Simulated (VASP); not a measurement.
# LuBi2BrO4 (P4/mmm) in VASP: a series of runs, part 2 of 2

VASP 6.6.1.

## 4. Single point, PBEsol

File INCAR:

```
SYSTEM = LuBi2BrO4
PREC = Accurate ; ENCUT = 600
EDIFF = 1E-6 ; ISMEAR = 0
SIGMA = 0.02 ; LREAL = .FALSE.
LASPH = .TRUE. ; NELM = 120
ALGO = Normal ; ISIF = 2
LWAVE = .FALSE. ; LCHARG = .TRUE.
GGA = PS ; LELF = .TRUE.
LVHAR = .TRUE. ; NBANDS = 53
GGA_COMPAT = .FALSE.
```

File KPOINTS:

```
Automatic mesh
0
G
  6 6 4
  0 0 0
```

File POSCAR:

```
LuBi2BrO4
1.0
    3.8356374530      0.0000000000      0.0000000000
    0.0000000000      3.8356374530      0.0000000000
    0.0000000000      0.0000000000      9.0845534799
Lu Bi Br O
1 2 1 4
Direct
    0.0000000000      0.0000000000      0.0000000000
    0.5000000000      0.5000000000      0.7291517048
    0.5000000000      0.5000000000      0.2708482952
    0.0000000000      0.0000000000      0.5000000000
    0.5000000000      0.0000000000      0.8531667687
    0.0000000000      0.5000000000      0.8531667687
    0.5000000000      0.0000000000      0.1468332313
    0.0000000000      0.5000000000      0.1468332313
```

Potentials or basis: VASP PAW PBE potentials, release 64 (Lu, Bi_d, Br, O).

Command:

```console
$ cat potpaw_PBE.64/Lu/POTCAR potpaw_PBE.64/Bi_d/POTCAR potpaw_PBE.64/Br/POTCAR potpaw_PBE.64/O/POTCAR > POTCAR
$ mpirun -np 1 vasp_std > vasp.out
```

OUTCAR:

```text
SYSTEM = LuBi2BrO4
   PREC = Accurate
   ENCUT = 600
   EDIFF = 1E-6
   ISMEAR = 0
   LREAL = .FALSE.
   LASPH = .TRUE.
   NELM = 120
   ISIF = 2
   GGA = PS

 ion  position               nearest neighbor table
   1  0.000  0.000  0.000-   5 2.34   6 2.34   7 2.34   8 2.34   6 2.34   8 2.34   5 2.34   7 2.34
                             2 3.66   3 3.66   2 3.66   3 3.66   2 3.66   3 3.66   2 3.66   3 3.66
   2  0.500  0.500  0.729-   5 2.22   6 2.22   5 2.22   6 2.22   1 3.66   1 3.66   1 3.66   1 3.66

   3  0.500  0.500  0.271-   7 2.22   8 2.22   7 2.22   8 2.22   1 3.66   1 3.66   1 3.66   1 3.66

   4  0.000  0.000  0.500-
   5  0.500  0.000  0.853-   2 2.22   2 2.22   1 2.34   1 2.34
[... 1561 lines left out ...]
  in kB        2.6901312      2.6901312      2.6136268      0.0000000      0.0000000      0.0000000
  external PRESSURE =       2.6646298 kB  Pullay stress =       0.0000000 kB

 VOLUME and BASIS-vectors are now :
 -----------------------------------------------------------------------------
  energy-cutoff  :      600.00
  volume of cell :      133.65
      direct lattice vectors                 reciprocal lattice vectors
     3.835637453  0.000000000  0.000000000     0.260712857  0.000000000  0.000000000
     0.000000000  3.835637453  0.000000000     0.000000000  0.260712857  0.000000000
     0.000000000  0.000000000  9.084553480     0.000000000  0.000000000  0.110076957

 POSITION                                       TOTAL-FORCE (eV/Angst)
 -----------------------------------------------------------------------------------
      0.00000      0.00000      0.00000         0.000000      0.000000      0.000000
      1.91782      1.91782      6.62402         0.000000     -0.000000     -0.074717
      1.91782      1.91782      2.46054        -0.000000      0.000000      0.074717
      0.00000      0.00000      4.54228         0.000000      0.000000      0.000000
      1.91782      0.00000      7.75064        -0.000000      0.000000     -0.007658
      0.00000      1.91782      7.75064        -0.000000     -0.000000     -0.007658
      1.91782      0.00000      1.33391         0.000000      0.000000      0.007658
      0.00000      1.91782      1.33391         0.000000     -0.000000      0.007658
 -----------------------------------------------------------------------------------
    total drift:                                0.000000      0.000000     -0.000000

  FREE ENERGIE OF THE ION-ELECTRON SYSTEM (eV)
  ---------------------------------------------------
  free  energy   TOTEN  =       -52.3708822803 eV

  energy  without entropy=      -52.3708822803  energy(sigma->0) =      -52.37088228
```

OSZICAR:

```text
N       E                     dE             d eps       ncg     rms          rms(c)
DAV:   1     0.109928516451E+04    0.10993E+04   -0.43201E+04  4821   0.454E+03
DAV:   2     0.169725811386E+03   -0.92956E+03   -0.88204E+03  3787   0.906E+02
DAV:   3    -0.383303343811E+02   -0.20806E+03   -0.19999E+03  3447   0.265E+02
DAV:   4    -0.598387645446E+02   -0.21508E+02   -0.21238E+02  3976   0.838E+01
DAV:   5    -0.609610788665E+02   -0.11223E+01   -0.11203E+01  5451   0.169E+01    0.177E+01
DAV:   6    -0.520833496224E+02    0.88777E+01   -0.29397E+01  5161   0.727E+01    0.692E+00
DAV:   7    -0.525407577894E+02   -0.45741E+00   -0.77782E+00  4352   0.222E+01    0.528E+00
DAV:   8    -0.525223835071E+02    0.18374E-01   -0.28868E+00  5008   0.205E+01    0.266E+00
DAV:   9    -0.523539635577E+02    0.16842E+00   -0.88574E-01  4955   0.121E+01    0.452E-01
DAV:  10    -0.523698387622E+02   -0.15875E-01   -0.17279E-01  3959   0.232E+00    0.170E-01
DAV:  11    -0.523709030885E+02   -0.10643E-02   -0.11179E-02  5240   0.160E+00    0.168E-01
DAV:  12    -0.523708027546E+02    0.10033E-03   -0.21471E-03  4807   0.850E-01    0.417E-02
DAV:  13    -0.523708767756E+02   -0.74021E-04   -0.62393E-04  3824   0.136E-01    0.138E-02
DAV:  14    -0.523708802456E+02   -0.34700E-05   -0.53987E-05  4963   0.542E-02    0.668E-03
DAV:  15    -0.523708822080E+02   -0.19624E-05   -0.14263E-05  3859   0.325E-02    0.445E-03
DAV:  16    -0.523708822803E+02   -0.72288E-07   -0.14028E-06  2676   0.148E-02
   1 F= -.52370882E+02 E0= -.52370882E+02  d E =-.294876E-40
```

stdout:

```text
POSCAR found type information on POSCAR LuBiBrO
 POSCAR found :  4 types and       8 ions
 scaLAPACK will be used
 -----------------------------------------------------------------------------
|                                                                             |
|                                                                             |
|     You enforced a specific xc type in the INCAR file but a different       |
|     I HOPE YOU KNOW WHAT YOU ARE DOING!                                     |
|                                                                             |
 -----------------------------------------------------------------------------

 LDA part: xc-table for (Slater+PW92), standard interpolation
 POSCAR, INCAR and KPOINTS ok, starting setup
 FFT: planning ... GRIDC
 FFT: planning ... GRID_SOFT
 FFT: planning ... GRID
 WAVECAR not read
 entering main loop
```

It took 6.7 min on 1 thread of Intel Xeon 8259CL, shared host; peak memory 0.45 GiB.

Results:

```
Free energy            : -52.3709 eV
Pressure               : 0.3 GPa
Largest force          : 0.075 eV/Å
Band gap on the k mesh : 1.23 eV (least direct gap 1.55 eV)
```

Forces on the atoms (eV/Å):
```
Lu   0.000  0.000  0.000
Bi   0.000  0.000 -0.075
Bi   0.000  0.000  0.075
Br   0.000  0.000  0.000
O    0.000  0.000 -0.008
O    0.000  0.000 -0.008
O    0.000  0.000  0.008
O    0.000  0.000  0.008
```

Caveat: the PAW data sets were made with another functional, which shifts forces and pressure a little; spin-orbit coupling is left out, which moves the levels of the heavy elements.

## 5. The runs side by side

| cell | k mesh | smearing | gap on the mesh (eV) | pressure (GPa) | largest force (eV/Å) |
| --- | --- | --- | --- | --- | --- |
| a = 3.836, b = 3.836, c = 9.085 Å, 8 atoms, atomic positions A | 6 × 6 × 2 | gaussian 0.1 eV | 1.23 | 0.3 | 0.07 |
| a = 3.864, b = 3.864, c = 9.070 Å, 8 atoms, atomic positions B | 6 × 6 × 2 | gaussian 0.1 eV | 1.18 | -1.8 | 0.66 |
| a = 3.836, b = 3.836, c = 9.085 Å, 8 atoms, atomic positions A | 6 × 6 × 4 | gaussian 0.02 eV | 1.23 | 0.3 | 0.07 |

Alike in all rows: task single point; level PBEsol; potentials or basis VASP PAW PBE potentials, release 64 (Lu, Bi_d, Br, O); no spin polarisation; cutoff (eV) 600.

Caveats: the PAW data sets were made with another functional, which shifts forces and pressure a little; spin-orbit coupling is left out, which moves the levels of the heavy elements.

Total energies depend on the potentials used, so only differences within one code and one set of settings carry meaning.
